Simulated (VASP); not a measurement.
# SrGaGe (Amm2) in VASP: notebook

The runs below take SrGaGe through electric field gradients, with PBEsol.

All numbers are computed with VASP 6.6.1; they aren't measurements. Logs are shortened: lines on timing, memory, paths and dates and some standing lists are left out, and cuts for length are marked.

## (1) The cell of the first run

The structure is orthorhombic, space group Amm2 (No. 38). The conventional cell has a = 4.712 Å, b = 4.269 Å, c = 7.395 Å, α = 90.00°, β = 90.00°, γ = 90.00°. Sr (site symmetry mm2) has 6 Ga at 3.36 to 3.52 Å and 6 Ge at 3.36 to 3.52 Å and 6 Sr at 4.27 Å within 4.4 Å. Within 2.9 Å of Ga (site symmetry mm2) lie 3 Ge at 2.17 to 2.63 Å. Within 2.9 Å of Ge (site symmetry mm2) lie 3 Ga at 2.17 to 2.63 Å.

## (2) Electric field gradients, PBEsol (shortest bond scaled by 0.88)

INCAR reads:

```
ALGO = Normal ; EDIFF = 1E-8
ENCUT = 520 ; GGA = PS
ISIF = 2 ; ISMEAR = -1
LASPH = True ; LCHARG = False
LEFG = True ; LREAL = False
LWAVE = False ; NBANDS = 26
NELM = 100 ; PREC = Accurate
SIGMA = 0.05
```

KPOINTS reads:

```
k-points
0
Gamma
  8 8 7
```

POSCAR reads:

```
SrGaGe
1.0
    4.2694062071      0.0000000000      0.0000000000
   -2.1347031036      3.6974142344      0.0000000000
    0.0000000000      0.0000000000      4.7116895000
Sr Ga Ge
1 1 1
Direct
    0.0000000000      0.0000000000      0.0000000000
    0.2933333333      0.6466666667      0.5000000000
    0.7066666667      0.3533333333      0.5000000000
```

Potentials or basis: VASP PAW PBE potentials, release 64 (Sr_sv, Ga_d, Ge_d).

Started as:

```bash
> cat potpaw_PBE.64/Sr_sv/POTCAR potpaw_PBE.64/Ga_d/POTCAR potpaw_PBE.64/Ge_d/POTCAR > POTCAR
> mpirun -np 1 vasp_std > vasp.out
```

OUTCAR:

```text
EDIFF = 1E-8
   ENCUT = 520
   GGA = PS
   ISIF = 2
   ISMEAR = -1
   LASPH = True
   LREAL = False
   NELM = 100
   PREC = Accurate

 ion  position               nearest neighbor table
   1  0.000  0.000  0.000-   2 3.36   3 3.36   2 3.36   3 3.36   2 3.36   2 3.36   3 3.36   3 3.36
                             3 3.52   3 3.52   2 3.52   2 3.52
   2  0.293  0.647  0.500-   3 2.17   3 2.63   3 2.63   1 3.36   1 3.36   1 3.36   1 3.36   1 3.52
                             1 3.52
   3  0.707  0.353  0.500-   2 2.17   2 2.63   2 2.63   1 3.36   1 3.36   1 3.36   1 3.36   1 3.52
                             1 3.52

  LATTYP: Found a hexagonal cell.
 ALAT       =     4.2694062071
 C/A-ratio  =     1.1035936314

  Lattice vectors:

 A1 = (   4.2694062071,   0.0000000000,   0.0000000000)
 A2 = (  -2.1347031036,   3.6974142344,   0.0000000000)
 A3 = (   0.0000000000,   0.0000000000,   4.7116895000)

Analysis of symmetry for initial positions (statically):
=====================================================================
 Subroutine PRICEL returns:
 Original cell was already a primitive cell.

 Routine SETGRP: Setting up the symmetry group for a
 hexagonal supercell.

 Subroutine GETGRP returns: Found  4 space group operations
 (whereof  4 operations were pure point group operations)
 out of a pool of 24 trial point group operations.

The static configuration has the point symmetry C_2v.

Analysis of symmetry for dynamics (positions and initial velocities):
=====================================================================
 Subroutine PRICEL returns:
 Original cell was already a primitive cell.

 Routine SETGRP: Setting up the symmetry group for a
 hexagonal supercell.

 Subroutine GETGRP returns: Found  4 space group operations
 (whereof  4 operations were pure point group operations)
 out of a pool of 24 trial point group operations.

The dynamic configuration has the point symmetry C_2v.

 Subroutine INISYM returns: Found  4 space group operations
 (whereof  4 operations are pure point group operations),
 and found     1 'primitive' translations

----------------------------------------------------------------------------------------

                                     Primitive cell

  volume of cell :      74.3776

  direct lattice vectors                    reciprocal lattice vectors
     4.269406207  0.000000000  0.000000000     0.234224609  0.135229641  0.000000000
    -2.134703104  3.697414234  0.000000000     0.000000000  0.270459282  0.000000000
     0.000000000  0.000000000  4.711689500     0.000000000  0.000000000  0.212238094

  length of vectors
     4.269406207  4.269406207  4.711689500     0.270459282  0.270459282  0.212238094

  position of ions in fractional coordinates (direct lattice)
     0.000000000  0.000000000  0.000000000
     0.293333333  0.646666667  0.500000000
     0.706666667  0.353333333  0.500000000

  ion indices of the primitive-cell ions
   primitive index   ion index
                 1           1
                 2           2
                 3           3

----------------------------------------------------------------------------------------

 KPOINTS: k-points

Automatic generation of k-mesh.
 Grid dimensions read from file:
 generate k-points for:    8    8    7

 Generating k-lattice:

  Cartesian coordinates                     Fractional coordinates (reciprocal lattice)
     0.029278076  0.016903705  0.000000000     0.125000000  0.000000000  0.000000000
     0.000000000  0.033807410  0.000000000     0.000000000  0.125000000  0.000000000
     0.000000000  0.000000000  0.030319728     0.000000000  0.000000000  0.142857143

  Length of vectors
     0.033807410  0.033807410  0.030319728

  Shift w.r.t. Gamma in fractional coordinates (k-lattice)
     0.000000000  0.000000000  0.000000000

 Subroutine IBZKPT returns following result:
 ===========================================

 Found     84 irreducible k-points:

 Following reciprocal coordinates:
            Coordinates               Weight
  0.000000  0.000000  0.000000      1.000000
  0.125000 -0.000000  0.000000      2.000000
  0.000000  0.125000  0.000000      4.000000
  0.250000 -0.000000  0.000000      2.000000
  0.000000  0.250000  0.000000      4.000000
  0.375000 -0.000000  0.000000      2.000000
[... 16 lines left out ...]
  0.125000 -0.000000  0.142857      4.000000
  0.000000  0.125000  0.142857      8.000000
 [... further k-points ...]
   k-points           NKPTS =     84   k-points in BZ     NKDIM =     84   number of bands    NBANDS=     26
   number of dos      NEDOS =    301   number of ions     NIONS =      3
   total plane-waves  NPLWV =  36864
   dimension x,y,z NGX =    32 NGY =   32 NGZ =   36
   dimension x,y,z NGXF=    64 NGYF=   64 NGZF=   72
   ions per type =               1   1   1
   NGX,Y,Z   is equivalent  to a cutoff of  12.46, 12.46, 12.70 a.u.
   NGXF,Y,Z  is equivalent  to a cutoff of  24.92, 24.92, 25.40 a.u.
 SYSTEM =  unknown system
   PREC   = accura    normal or accurate (medium, high low for compatibility)
   ISTART =      0    job   : 0-new  1-cont  2-samecut
   ICHARG =      2    charge: 1-file 2-atom 10-const
   ISPIN  =      1    spin polarized calculation?
   LNONCOLLINEAR =      F non collinear calculations
   LSORBIT =      F    spin-orbit coupling
   LASPH  =      T    aspherical Exc in radial PAW
   ENCUT  =  520.0 eV  38.22 Ry    6.18 a.u.   7.94  7.94  8.76*2*pi/ulx,y,z
   NELM   =    100;   NELMIN=  2; NELMDL= -5     # of ELM steps
   EDIFF  = 0.1E-07   stopping-criterion for ELM
   LREAL  =      F    real-space projection
   EDIFFG = 0.1E-06   stopping-criterion for IOM
   NSW    =      0    number of steps for IOM
   IBRION =     -1    ionic relax: 0-MD 1-quasi-New 2-CG
   NFREE  =      0    steps in history (QN), initial steepest desc. (CG)
   ISIF   =      2    stress and relaxation
   ISYM   =      2    0-nonsym 1-usesym 2-fastsym
   POTIM  = 0.5000    time-step for ionic-motion
   TEBEG  =    0.0;   TEEND  =   0.0 temperature during run
   PSTRESS=    0.0 pullay stress
   NELECT =      37.0000    total number of electrons
   NUPDOWN=      -1.0000    fix difference up-down
   EMIN   =  10.00;   EMAX   =-10.00  energy-range for DOS
   EFERMI =   0.00;   METHOD = LEGACY
   ISMEAR =    -1;   SIGMA  =   0.05  broadening in eV -4-tet -1-fermi 0-gaus
   EFERMI_NEDOS =   21; number of points for ismear=-14 and -15
   IALGO  =     38    algorithm
   IMIX   =      4    mixing-type and parameters
     AMIX     =   0.40;   BMIX     =  1.00
     AMIX_MAG =   1.60;   BMIX_MAG =  1.00
  volume/ion in A,a.u.               =      24.79       167.31
  Fermi-wavevector in a.u.,A,eV,Ry     =   1.297163  2.451283 22.893607  1.682633
  Thomas-Fermi vector in A             =   2.428573
   LORBIT       =      0    0 simple, 1 ext, 2 COOP (PROOUT), +10 PAW based schemes
   GGA     = PS    functional components
   LHFCALC =     F    Hartree Fock is set to
   AEXX    =    0.0000 exact exchange contribution
   IVDW    =     0    specifies the selected vdW correction
   LEPSILON=     F    determine dielectric tensor
   LRPA    =     F    only Hartree local field effects (RPA)
 non-spin polarized calculation
  energy-cutoff  :      520.00
  volume of cell :       74.38
 maximum number of plane-waves:      2022
   NGX = 15   NGY = 15   NGZ = 17

 number of electron      37.0000003 magnetization

 Free energy of the ion-electron system (eV)
  ---------------------------------------------------
  ext. energy  EPLUGINS =         0.00000000
  ---------------------------------------------------
  free energy    TOTEN  =       -11.33301686 eV

  energy without entropy =      -11.32203184  energy(sigma->0) =      -11.32752435

 E-fermi :   4.3417     XC(G=0):  -9.9591

 val. band max:        4.3302139779   @ k =   0.1250  -0.0000   0.0000
 cond. band min:       4.3500757764   @ k =   0.0000   0.1250   0.0000
 fundamental gap:      0.0198617985
 Fermi energy:         4.3416848559

 k-point     1 :       0.0000    0.0000    0.0000
  band No.  band energies     occupation
      1     -31.1330      2.00000
      2     -20.2633      2.00000
      3     -20.2200      2.00000
      4     -20.1758      2.00000
      5     -20.1493      2.00000
      6     -20.1477      2.00000
[... 18 lines left out ...]
     25       8.6287      0.00000
     26       8.7347      0.00000
[... 644 lines left out ...]
      4     -20.1759      2.00000
      5     -20.1487      2.00000
      6     -20.1480      2.00000
[... 18 lines left out ...]
     25       8.8174      0.00000
     26       9.5097      0.00000

 [... further k-points ...]
[... 5 lines left out ...]
  --------------------------------------------------------------------------------------
  -------------------------------------------------------------------------------------
  Total        2.9103791      0.1558194     -0.6819738      2.3855186      0.0000000      0.0000000
  in kB       62.6928325      3.3565250    -14.6904817     51.3867496      0.0000000      0.0000000
  external PRESSURE =      17.1196253 kB  Pullay stress =       0.0000000 kB

 VOLUME and BASIS-vectors are now :
 -----------------------------------------------------------------------------
  energy-cutoff  :      520.00
  volume of cell :       74.38
      direct lattice vectors                 reciprocal lattice vectors
     4.269406207  0.000000000  0.000000000     0.234224609  0.135229641  0.000000000
    -2.134703104  3.697414234  0.000000000     0.000000000  0.270459282  0.000000000
     0.000000000  0.000000000  4.711689500     0.000000000  0.000000000  0.212238094

 POSITION                                       TOTAL-FORCE (eV/Angst)
 -----------------------------------------------------------------------------------
      0.00000      0.00000      0.00000        -0.011735     -0.006775      0.000000
     -0.12808      2.39099      2.35584         3.192462      1.843169      0.000000
      2.26279      1.30642      2.35584        -3.180728     -1.836394      0.000000
 -----------------------------------------------------------------------------------
    total drift:                               -0.000153     -0.000084     -0.000000

  FREE ENERGIE OF THE ION-ELECTRON SYSTEM (eV)
  ---------------------------------------------------
  free  energy   TOTEN  =       -11.3330168562 eV

  energy  without entropy=      -11.3220318414  energy(sigma->0) =      -11.32752435

 Electric field gradients (V/A^2)
---------------------------------------------------------------------
 ion       V_xx      V_yy      V_zz      V_xy      V_xz      V_yz
---------------------------------------------------------------------
   1      -4.354    -9.627    13.981     4.566     0.000     0.000
   2     -23.280    21.138     2.142   -38.469     0.000     0.000
   3      -0.681    30.091   -29.410   -26.656     0.000    -0.000
---------------------------------------------------------------------

 Electric field gradients after diagonalization (V/A^2)
 (convention: |V_zz| > |V_xx| > |V_yy|)
----------------------------------------------------------------------
 ion       V_xx      V_yy      V_zz     asymmetry (V_yy - V_xx)/ V_zz
----------------------------------------------------------------------
   1     -12.263    -1.718    13.981       0.754
   2      43.348     2.142   -45.490       0.906
   3     -29.410   -16.073    45.482       0.293
----------------------------------------------------------------------

           NMR quadrupolar parameters

 Cq : quadrupolar parameter    Cq=e*Q*V_zz/h
 eta: asymmetry parameters     (V_yy - V_xx)/ V_zz
 Q  : nuclear electric quadrupole moment in mb (millibarn)
----------------------------------------------------------------------
 ion       Cq(MHz)       eta       Q (mb)
----------------------------------------------------------------------
   1       0.034       0.754       1.000
   2      -0.110       0.906       1.000
   3       0.110       0.293       1.000
----------------------------------------------------------------------
```

Run time: 1.8 min. Hardware: 1 thread of Intel Xeon Platinum 8259CL at 2.50GHz (Skylake/Cascade Lake), shared host; peak memory 0.32 GiB.

Results:

| Item | Value |
| --- | --- |
| Free energy | -11.3330 eV |
| Pressure | 1.7 GPa |
| Largest force | 3.686 eV/Å |
| Band gap on the k mesh | zero (an odd number of electrons rules out a gap without spin polarisation) |
| Largest electric field gradient by atom | Sr +14.0; Ga -45.5; Ge +45.5 V/Å² |

Forces on the atoms (eV/Å):
```
Sr  -0.012 -0.007  0.000
Ga   3.192  1.843  0.000
Ge  -3.181 -1.836  0.000
```

Electric field gradients, principal values (V/Å²):
```tsv
atom	least	middle	greatest (by size)
1 Sr	-1.718	-12.263	13.981
2 Ga	2.142	43.348	-45.490
3 Ge	-16.073	-29.410	45.482
```

Caveat: the cell differs from its parent crystal (shortest bond scaled by 0.88); without QUAD_EFG the Cq values of the log hold for a quadrupole moment of 1 mb, not for the nuclei; the PAW data sets were made with another functional, which shifts forces and pressure a little.

## (3) Electric field gradients, PBEsol (shortest bond scaled by 0.82)

INCAR reads:

```
SYSTEM = SrGaGe
PREC = Accurate ; ENCUT = 520
EDIFF = 1E-8 ; ISMEAR = -1
SIGMA = 0.05 ; LREAL = .False.
LASPH = .True. ; NELM = 80
ALGO = Normal ; ISIF = 2
LWAVE = .False. ; LCHARG = .False.
GGA = PS ; LEFG = .True.
NBANDS = 26
```

KPOINTS reads:

```
Automatic mesh
0
Gamma
  8 8 7
  0 0 0
```

POSCAR reads:

```
SrGaGe
1.0
    4.2694062071      0.0000000000      0.0000000000
   -2.1347031036      3.6974142344      0.0000000000
    0.0000000000      0.0000000000      4.7116895000
Sr Ga Ge
1 1 1
Direct
    0.0000000000      0.0000000000      0.0000000000
    0.2733333333      0.6366666667      0.5000000000
    0.7266666667      0.3633333333      0.5000000000
```

Potentials or basis: VASP PAW PBE potentials, release 64 (Sr_sv, Ga_d, Ge_d).

Started as:

```bash
> cat potpaw_PBE.64/Sr_sv/POTCAR potpaw_PBE.64/Ga_d/POTCAR potpaw_PBE.64/Ge_d/POTCAR > POTCAR
> mpirun -np 1 vasp_std > vasp.out
```

OUTCAR:

```text
SYSTEM = SrGaGe
   PREC = Accurate
   ENCUT = 520
   EDIFF = 1E-8
   ISMEAR = -1
   LREAL = .False.
   LASPH = .True.
   NELM = 80
   ISIF = 2
   GGA = PS

 ion  position               nearest neighbor table
   1  0.000  0.000  0.000-   2 3.34   3 3.34   2 3.34   3 3.34   2 3.34   2 3.34   3 3.34   3 3.34
                             3 3.57   3 3.57   2 3.57   2 3.57
   2  0.273  0.637  0.500-   3 2.02   3 2.71   3 2.71   1 3.34   1 3.34   1 3.34   1 3.34   1 3.57
                             1 3.57
   3  0.727  0.363  0.500-   2 2.02   2 2.71   2 2.71   1 3.34   1 3.34   1 3.34   1 3.34   1 3.57
                             1 3.57

  LATTYP: Found a hexagonal cell.
 ALAT       =     4.2694062071
 C/A-ratio  =     1.1035936314
[... 922 lines left out ...]
 ion       V_xx      V_yy      V_zz      V_xy      V_xz      V_yz
---------------------------------------------------------------------
   1       1.414    -6.954     5.540     7.247    -0.000     0.000
   2     -34.137    27.507     6.631   -53.387    -0.000    -0.000
   3     -15.606    32.347   -16.741   -41.535     0.000     0.000
---------------------------------------------------------------------

 Electric field gradients after diagonalization (V/A^2)
 (convention: |V_zz| > |V_xx| > |V_yy|)
----------------------------------------------------------------------
 ion       V_xx      V_yy      V_zz     asymmetry (V_yy - V_xx)/ V_zz
----------------------------------------------------------------------
   1       5.598     5.540   -11.138       0.005
   2      58.330     6.631   -64.961       0.796
   3     -39.588   -16.741    56.329       0.406
----------------------------------------------------------------------

           NMR quadrupolar parameters

 Cq : quadrupolar parameter    Cq=e*Q*V_zz/h
 eta: asymmetry parameters     (V_yy - V_xx)/ V_zz
 Q  : nuclear electric quadrupole moment in mb (millibarn)
----------------------------------------------------------------------
 ion       Cq(MHz)       eta       Q (mb)
----------------------------------------------------------------------
   1      -0.027       0.005       1.000
   2      -0.157       0.796       1.000
   3       0.136       0.406       1.000
----------------------------------------------------------------------
```

stdout:

```text
POSCAR found type information on POSCAR SrGaGe
 POSCAR found :  3 types and       3 ions
 scaLAPACK will be used
 -----------------------------------------------------------------------------
|                                                                             |
|                                                                             |
|     You enforced a specific xc type in the INCAR file but a different       |
|     I HOPE YOU KNOW WHAT YOU ARE DOING!                                     |
|                                                                             |
 -----------------------------------------------------------------------------

 LDA part: xc-table for (Slater+PW92), standard interpolation
 POSCAR, INCAR and KPOINTS ok, starting setup
 FFT: planning ... GRIDC
 FFT: planning ... GRID_SOFT
 FFT: planning ... GRID
 WAVECAR not read
 entering main loop
ion   1

ion   2

ion   3
```

It took 1.9 min on 1 thread of Intel Xeon Platinum 8259CL at 2.50GHz (Skylake/Cascade Lake), shared host; peak memory 0.31 GiB.

What came out:

```
Free energy                             : -10.5571 eV
Pressure                                : 6.0 GPa
Largest force                           : 7.121 eV/Å
Band gap on the k mesh                  : zero (an odd number of electrons rules out a gap without spin polarisation)
Largest electric field gradient by atom : Sr -11.1; Ga -65.0; Ge +56.3 V/Å²
```

Forces in eV/Å, atoms in the order of the input:
```
Sr  -0.011 -0.007  0.000
Ga   6.167  3.560  0.000
Ge  -6.155 -3.554  0.000
```

Stress tensor (GPa, compression positive):
```
15.95 10.71  0.00
10.71  3.58  0.00
 0.00  0.00 -1.44
```

Levels at points of the mesh, in eV from the Fermi level:
```
           k point  band 16  band 17  band 18  band 19  band 20  band 21
(0.00, 0.00, 0.00)    -2.13    -1.94    -0.86    -0.20     0.01     1.56
(0.50, 0.00, 0.00)    -7.29    -2.04    -0.84    -0.10     0.45     2.40
(0.00, 0.50, 0.00)    -6.36    -2.24    -1.90    -1.14     2.26     2.53
```

Electric field gradients, principal values (V/Å²):
| atom | least | middle | greatest (by size) |
| --- | --- | --- | --- |
| 1 Sr | 5.540 | 5.598 | -11.138 |
| 2 Ga | 6.631 | 58.330 | -64.961 |
| 3 Ge | -16.741 | -39.588 | 56.329 |

Caveat: the cell differs from its parent crystal (shortest bond scaled by 0.82); the cell stands under pressure; without QUAD_EFG the Cq values of the log hold for a quadrupole moment of 1 mb, not for the nuclei; the PAW data sets were made with another functional, which shifts forces and pressure a little.

(Part 1 of 2 ends here.)
